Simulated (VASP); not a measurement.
# TiPd (Pmmm) in VASP: single point with PBEsol

Aim: the single point of TiPd with PBEsol.

Program: VASP 6.6.1. These are calculated values, not measurements. Logs are shortened: lines on timing, memory, paths and dates and some standing lists are left out, and cuts for length are marked.

### 1 The cell of the first run

The structure is orthorhombic, space group Pmmm (No. 47). Conventional cell: a = 3.021 Å, b = 3.180 Å, c = 3.339 Å, α = 90.00°, β = 90.00°, γ = 90.00°. Ti (site symmetry mmm) has 8 Pd at 2.76 Å and 6 Ti at 3.02 to 3.34 Å within 3.6 Å. Within 3.6 Å of Pd (site symmetry mmm) lie 8 Ti at 2.76 Å and 6 Pd at 3.02 to 3.34 Å.

### 2 Single point, PBEsol (strain -0.0500 x Voigt [1, -1, 0, 0, 0, 0])

INCAR reads:

```
SYSTEM = TiPd
PREC     = Accurate       ! precision mode
ENCUT    = 520            ! plane-wave cutoff, eV
EDIFF    = 1E-6           ! SCF threshold, eV
ISMEAR   = 0              ! smearing method
SIGMA    = 0.15           ! smearing width, eV
LREAL    = .FALSE.        ! projectors in reciprocal space
LASPH    = .TRUE.         ! aspherical terms in the spheres
NELM     = 100            ! most SCF steps
ALGO     = Fast           ! electronic algorithm
ISIF     = 2              ! what is computed and relaxed
LWAVE    = .FALSE.        ! write WAVECAR
LCHARG   = .FALSE.        ! write CHGCAR
GGA      = PS             ! functional
NBANDS   = 18             ! bands
```

KPOINTS reads:

```
Automatic mesh
0
G
  16 16 16
  0 0 0
```

POSCAR reads:

```
TiPd
1.0
    3.0210000000      0.0000000000      0.0000000000
    0.0000000000      3.3390000000      0.0000000000
    0.0000000000      0.0000000000      3.1800000000
Ti Pd
1 1
Direct
    0.5000000000      0.5000000000      0.5000000000
    0.0000000000      0.0000000000      0.0000000000
```

Potentials or basis: VASP PAW PBE potentials, release 64 (Ti_sv, Pd).

Launch:

```bash
cat potpaw_PBE.64/Ti_sv/POTCAR potpaw_PBE.64/Pd/POTCAR > POTCAR
mpirun -np 1 vasp_std > vasp.out
```

OUTCAR:

```text
SYSTEM = TiPd
   PREC = Accurate
   ENCUT = 520
   EDIFF = 1E-6
   ISMEAR = 0
   LREAL = .FALSE.
   LASPH = .TRUE.
   NELM = 100
   ISIF = 2
   GGA = PS

 ion  position               nearest neighbor table
   1  0.500  0.500  0.500-   2 2.76   2 2.76   2 2.76   2 2.76   2 2.76   2 2.76   2 2.76   2 2.76

   2  0.000  0.000  0.000-   1 2.76   1 2.76   1 2.76   1 2.76   1 2.76   1 2.76   1 2.76   1 2.76

  LATTYP: Found a simple orthorhombic cell.
 ALAT       =     3.0210000000
 B/A-ratio  =     1.0526315789
 C/A-ratio  =     1.1052631579

  Lattice vectors:

 A1 = (  -3.0210000000,   0.0000000000,   0.0000000000)
 A2 = (   0.0000000000,   0.0000000000,   3.1800000000)
 A3 = (   0.0000000000,   3.3390000000,   0.0000000000)

Analysis of symmetry for initial positions (statically):
=====================================================================
 Subroutine PRICEL returns:
 Original cell was already a primitive cell.

 Routine SETGRP: Setting up the symmetry group for a
 simple orthorhombic supercell.

 Subroutine GETGRP returns: Found  8 space group operations
 (whereof  8 operations were pure point group operations)
 out of a pool of  8 trial point group operations.

The static configuration has the point symmetry D_2h.

Analysis of symmetry for dynamics (positions and initial velocities):
=====================================================================
 Subroutine PRICEL returns:
 Original cell was already a primitive cell.

 Routine SETGRP: Setting up the symmetry group for a
 simple orthorhombic supercell.

 Subroutine GETGRP returns: Found  8 space group operations
 (whereof  8 operations were pure point group operations)
 out of a pool of  8 trial point group operations.

The dynamic configuration has the point symmetry D_2h.

 Subroutine INISYM returns: Found  8 space group operations
 (whereof  8 operations are pure point group operations),
 and found     1 'primitive' translations

----------------------------------------------------------------------------------------

                                     Primitive cell

  volume of cell :      32.0770

  direct lattice vectors                    reciprocal lattice vectors
     3.021000000  0.000000000  0.000000000     0.331016220  0.000000000  0.000000000
     0.000000000  3.339000000  0.000000000     0.000000000  0.299490866  0.000000000
     0.000000000  0.000000000  3.180000000     0.000000000  0.000000000  0.314465409

  length of vectors
     3.021000000  3.339000000  3.180000000     0.331016220  0.299490866  0.314465409

  position of ions in fractional coordinates (direct lattice)
     0.500000000  0.500000000  0.500000000
     0.000000000  0.000000000  0.000000000

  ion indices of the primitive-cell ions
   primitive index   ion index
                 1           1
                 2           2

----------------------------------------------------------------------------------------

 KPOINTS: Automatic mesh

Automatic generation of k-mesh.
 Grid dimensions read from file:
 generate k-points for:   16   16   16

 Generating k-lattice:

  Cartesian coordinates                     Fractional coordinates (reciprocal lattice)
     0.020688514  0.000000000  0.000000000     0.062500000  0.000000000  0.000000000
     0.000000000  0.018718179  0.000000000     0.000000000  0.062500000  0.000000000
     0.000000000  0.000000000  0.019654088     0.000000000  0.000000000  0.062500000

  Length of vectors
     0.020688514  0.018718179  0.019654088

  Shift w.r.t. Gamma in fractional coordinates (k-lattice)
     0.000000000  0.000000000  0.000000000

 Subroutine IBZKPT returns following result:
 ===========================================

 Found    729 irreducible k-points:

 Following reciprocal coordinates:
            Coordinates               Weight
  0.000000  0.000000  0.000000      1.000000
  0.062500  0.000000  0.000000      2.000000
  0.125000  0.000000  0.000000      2.000000
  0.187500  0.000000  0.000000      2.000000
  0.250000  0.000000  0.000000      2.000000
  0.312500  0.000000  0.000000      2.000000
[... 16 lines left out ...]
  0.250000  0.125000  0.000000      4.000000
  0.312500  0.125000  0.000000      4.000000
 [... further k-points ...]
   k-points           NKPTS =    729   k-points in BZ     NKDIM =    729   number of bands    NBANDS=     18
   number of dos      NEDOS =    301   number of ions     NIONS =      2
   total plane-waves  NPLWV =  16128
   dimension x,y,z NGX =    24 NGY =   28 NGZ =   24
   dimension x,y,z NGXF=    48 NGYF=   56 NGZF=   48
   ions per type =               1   1
   NGX,Y,Z   is equivalent  to a cutoff of  13.21, 13.94, 12.55 a.u.
   NGXF,Y,Z  is equivalent  to a cutoff of  26.41, 27.88, 25.09 a.u.
 SYSTEM =  TiPd
   PREC   = accura    normal or accurate (medium, high low for compatibility)
   ISTART =      0    job   : 0-new  1-cont  2-samecut
   ICHARG =      2    charge: 1-file 2-atom 10-const
   ISPIN  =      1    spin polarized calculation?
   LNONCOLLINEAR =      F non collinear calculations
   LSORBIT =      F    spin-orbit coupling
   LASPH  =      T    aspherical Exc in radial PAW
   ENCUT  =  520.0 eV  38.22 Ry    6.18 a.u.   5.62  6.21  5.91*2*pi/ulx,y,z
   NELM   =    100;   NELMIN=  2; NELMDL= -5     # of ELM steps
   EDIFF  = 0.1E-05   stopping-criterion for ELM
   LREAL  =      F    real-space projection
   EDIFFG = 0.1E-04   stopping-criterion for IOM
   NSW    =      0    number of steps for IOM
   IBRION =     -1    ionic relax: 0-MD 1-quasi-New 2-CG
   NFREE  =      0    steps in history (QN), initial steepest desc. (CG)
   ISIF   =      2    stress and relaxation
   ISYM   =      2    0-nonsym 1-usesym 2-fastsym
   POTIM  = 0.5000    time-step for ionic-motion
   TEBEG  =    0.0;   TEEND  =   0.0 temperature during run
   PSTRESS=    0.0 pullay stress
   NELECT =      22.0000    total number of electrons
   NUPDOWN=      -1.0000    fix difference up-down
   EMIN   =  10.00;   EMAX   =-10.00  energy-range for DOS
   EFERMI =   0.00;   METHOD = LEGACY
   ISMEAR =     0;   SIGMA  =   0.15  broadening in eV -4-tet -1-fermi 0-gaus
   EFERMI_NEDOS =   21; number of points for ismear=-14 and -15
   IALGO  =     68    algorithm
   IMIX   =      4    mixing-type and parameters
     AMIX     =   0.40;   BMIX     =  1.00
     AMIX_MAG =   1.60;   BMIX_MAG =  1.00
  volume/ion in A,a.u.               =      16.04       108.23
  Fermi-wavevector in a.u.,A,eV,Ry     =   1.443724  2.728244 28.359170  2.084340
  Thomas-Fermi vector in A             =   2.562100
   LORBIT       =      0    0 simple, 1 ext, 2 COOP (PROOUT), +10 PAW based schemes
   GGA     = PS    functional components
   LHFCALC =     F    Hartree Fock is set to
   AEXX    =    0.0000 exact exchange contribution
   IVDW    =     0    specifies the selected vdW correction
   LEPSILON=     F    determine dielectric tensor
   LRPA    =     F    only Hartree local field effects (RPA)
 non-spin polarized calculation
 RMM-DIIS sequential band-by-band and
 Gauss-broadening in eV      SIGMA  =   0.15
  energy-cutoff  :      520.00
  volume of cell :       32.08
 maximum number of plane-waves:       884
 NGX is ok and might be reduce to    24
   NGX = 11   NGY = 13   NGZ = 11

 number of electron      21.9999992 magnetization

 Free energy of the ion-electron system (eV)
  ---------------------------------------------------
  ext. energy  EPLUGINS =         0.00000000
  ---------------------------------------------------
  free energy    TOTEN  =       -15.25874454 eV

  energy without entropy =      -15.22235291  energy(sigma->0) =      -15.24054873

 E-fermi :   9.5050     XC(G=0): -12.4577

 val. band max:        9.5047573379   @ k =   0.4375   0.0625   0.1250
 cond. band min:       9.5050698954   @ k =   0.4375   0.1250   0.1250
 fundamental gap:      0.0003125575
 Fermi energy:         9.5049713775

 k-point     1 :       0.0000    0.0000    0.0000
  band No.  band energies     occupation
      1     -47.7579      2.00000
      2     -24.0733      2.00000
      3     -24.0272      2.00000
      4     -23.9047      2.00000
      5       2.1865      2.00000
      6       4.3737      2.00000
[... 10 lines left out ...]
     17      17.4247      0.00000
     18      19.0170      0.00000

 k-point     2 :       0.0625    0.0000    0.0000
  band No.  band energies     occupation
      1     -47.7569      2.00000
      2     -24.0725      2.00000
      3     -24.0264      2.00000
      4     -23.9146      2.00000
      5       2.2658      2.00000
      6       4.4073      2.00000
[... 10 lines left out ...]
     17      17.6280      0.00000
     18      18.6125      0.00000

 k-point     3 :       0.1250    0.0000    0.0000
  band No.  band energies     occupation
      1     -47.7540      2.00000
      2     -24.0704      2.00000
      3     -24.0243      2.00000
      4     -23.9428      2.00000
      5       2.4989      2.00000
      6       4.5007      2.00000
[... 10 lines left out ...]
     17      17.6297      0.00000
     18      18.1919      0.00000

 k-point     4 :       0.1875    0.0000    0.0000
  band No.  band energies     occupation
      1     -47.7497      2.00000
      2     -24.0673      2.00000
      3     -24.0212      2.00000
      4     -23.9849      2.00000
      5       2.8712      2.00000
      6       4.6443      2.00000
[... 10 lines left out ...]
     17      17.8003      0.00000
     18      19.0231      0.00000

 k-point     5 :       0.2500    0.0000    0.0000
  band No.  band energies     occupation
      1     -47.7445      2.00000
      2     -24.0636      2.00000
      3     -24.0342      2.00000
      4     -24.0175      2.00000
      5       3.3543      2.00000
      6       4.8273      2.00000
[... 10 lines left out ...]
     17      18.8540      0.00000
     18      20.0395      0.00000

 k-point     6 :       0.3125    0.0000    0.0000
  band No.  band energies     occupation
      1     -47.7394      2.00000
      2     -24.0831      2.00000
      3     -24.0599      2.00000
      4     -24.0137      2.00000
      5       3.8966      2.00000
      6       5.0310      2.00000
[... 10 lines left out ...]
     17      20.0145      0.00000
     18      21.1829      0.00000

 k-point     7 :       0.3750    0.0000    0.0000
  band No.  band energies     occupation
      1     -47.7350      2.00000
      2     -24.1244      2.00000
      3     -24.0567      2.00000
      4     -24.0106      2.00000
      5       4.4091      2.00000
      6       5.2266      2.00000
[... 10 lines left out ...]
     17      21.2421      0.00000
     18      22.4081      0.00000

 k-point     8 :       0.4375    0.0000    0.0000
  band No.  band energies     occupation
      1     -47.7321      2.00000
      2     -24.1518      2.00000
      3     -24.0546      2.00000
      4     -24.0085      2.00000
      5       4.7713      2.00000
      6       5.3744      2.00000
[... 10 lines left out ...]
     17      22.4899      0.00000
     18      23.7305      0.00000
[... 229 lines left out ...]
     17      18.0693      0.00000
     18      19.5887      0.00000

 k-point    20 :       0.0625    0.1250    0.0000
  band No.  band energies     occupation
      1     -47.7557      2.00000
      2     -24.0877      2.00000
      3     -24.0259      2.00000
      4     -23.9139      2.00000
      5       2.5148      2.00000
      6       4.5378      2.00000
[... 10 lines left out ...]
     17      18.2344      0.00000
     18      19.1611      0.00000

 k-point    21 :       0.1250    0.1250    0.0000
  band No.  band energies     occupation
      1     -47.7528      2.00000
      2     -24.0853      2.00000
      3     -24.0237      2.00000
      4     -23.9419      2.00000
      5       2.7385      2.00000
      6       4.6181      2.00000
[... 10 lines left out ...]
     17      18.1583      0.00000
     18      18.7064      0.00000

 k-point    22 :       0.1875    0.1250    0.0000
  band No.  band energies     occupation
      1     -47.7485      2.00000
      2     -24.0818      2.00000
      3     -24.0204      2.00000
      4     -23.9836      2.00000
      5       3.0917      2.00000
      6       4.7438      2.00000
[... 10 lines left out ...]
     17      17.1841      0.00000
     18      19.4311      0.00000

 k-point    23 :       0.2500    0.1250    0.0000
  band No.  band energies     occupation
      1     -47.7434      2.00000
      2     -24.0777      2.00000
      3     -24.0323      2.00000
      4     -24.0165      2.00000
      5       3.5400      2.00000
      6       4.9026      2.00000
[... 10 lines left out ...]
     17      17.6408      0.00000
     18      20.3490      0.00000

 k-point    24 :       0.3125    0.1250    0.0000
  band No.  band energies     occupation
      1     -47.7384      2.00000
      2     -24.0818      2.00000
      3     -24.0724      2.00000
      4     -24.0126      2.00000
      5       4.0260      2.00000
      6       5.0752      2.00000
[... 10 lines left out ...]
     17      18.5285      0.00000
     18      21.4084      0.00000

 [... further k-points ...]

------------------------ aborting loop because EDIFF is reached ----------------------------------------

  FORCE on cell =-STRESS in cart. coord.  units (eV):
  Direction    XX          YY          ZZ          XY          YZ          ZX
  --------------------------------------------------------------------------------------
  -------------------------------------------------------------------------------------
  Total       -1.7370499     -1.1594546     -1.3526730      0.0000000      0.0000000     -0.0000000
  in kB      -86.7618131    -57.9122008    -67.5630349      0.0000000      0.0000000     -0.0000000
  external PRESSURE =     -70.7456829 kB  Pullay stress =       0.0000000 kB

 VOLUME and BASIS-vectors are now :
 -----------------------------------------------------------------------------
  energy-cutoff  :      520.00
  volume of cell :       32.08
      direct lattice vectors                 reciprocal lattice vectors
     3.021000000  0.000000000  0.000000000     0.331016220  0.000000000  0.000000000
     0.000000000  3.339000000  0.000000000     0.000000000  0.299490866  0.000000000
     0.000000000  0.000000000  3.180000000     0.000000000  0.000000000  0.314465409

 POSITION                                       TOTAL-FORCE (eV/Angst)
 -----------------------------------------------------------------------------------
      1.51050      1.66950      1.59000         0.000000      0.000000      0.000000
      0.00000      0.00000      0.00000         0.000000      0.000000      0.000000
 -----------------------------------------------------------------------------------
    total drift:                                0.000000      0.000000     -0.000000

  FREE ENERGIE OF THE ION-ELECTRON SYSTEM (eV)
  ---------------------------------------------------
  free  energy   TOTEN  =       -15.2587445425 eV

  energy  without entropy=      -15.2223529099  energy(sigma->0) =      -15.24054873
```

Run time: 13 min. Hardware: 1 thread of Intel Xeon Platinum 8259CL at 2.50GHz (Skylake/Cascade Lake), shared host; peak memory 0.52 GiB.

What came out:

| Item | Value |
| --- | --- |
| Free energy | -15.2587 eV |
| Pressure | -7.1 GPa |
| Band gap on the k mesh | zero (bands 11 and 12 overlap by 2.29 eV) |

Stress tensor (GPa, compression positive):
```
-8.68  0.00  0.00
 0.00 -5.79  0.00
 0.00  0.00 -6.76
```

Levels at points of the mesh, in eV from the Fermi level:
```
           k point  band 9  band 10  band 11  band 12  band 13  band 14
(0.00, 0.00, 0.00)   -2.94    -2.74     0.17     0.70     2.15     2.20
(0.50, 0.00, 0.00)   -3.21    -2.71    -0.69     0.01     0.11     0.34
(0.00, 0.50, 0.00)   -3.03    -2.47    -1.15    -0.95     0.43     0.83
(0.50, 0.50, 0.00)   -2.06    -0.52     0.46     0.59     0.84     2.06
(0.00, 0.00, 0.50)   -3.07    -2.57    -0.84    -0.57     0.05     0.78
(0.50, 0.00, 0.50)   -1.77    -0.32     0.80     0.89     1.27     2.12
(0.00, 0.50, 0.50)   -2.14    -1.05     0.12     0.16     0.46     2.11
(0.50, 0.50, 0.50)   -1.81    -1.70    -1.65    -1.49     2.16     2.57
```

Caveat: the cell differs from its parent crystal (strain -0.0500 x Voigt [1, -1, 0, 0, 0, 0]); the cell stands under tension; the PAW data sets were made with another functional, which shifts forces and pressure a little.
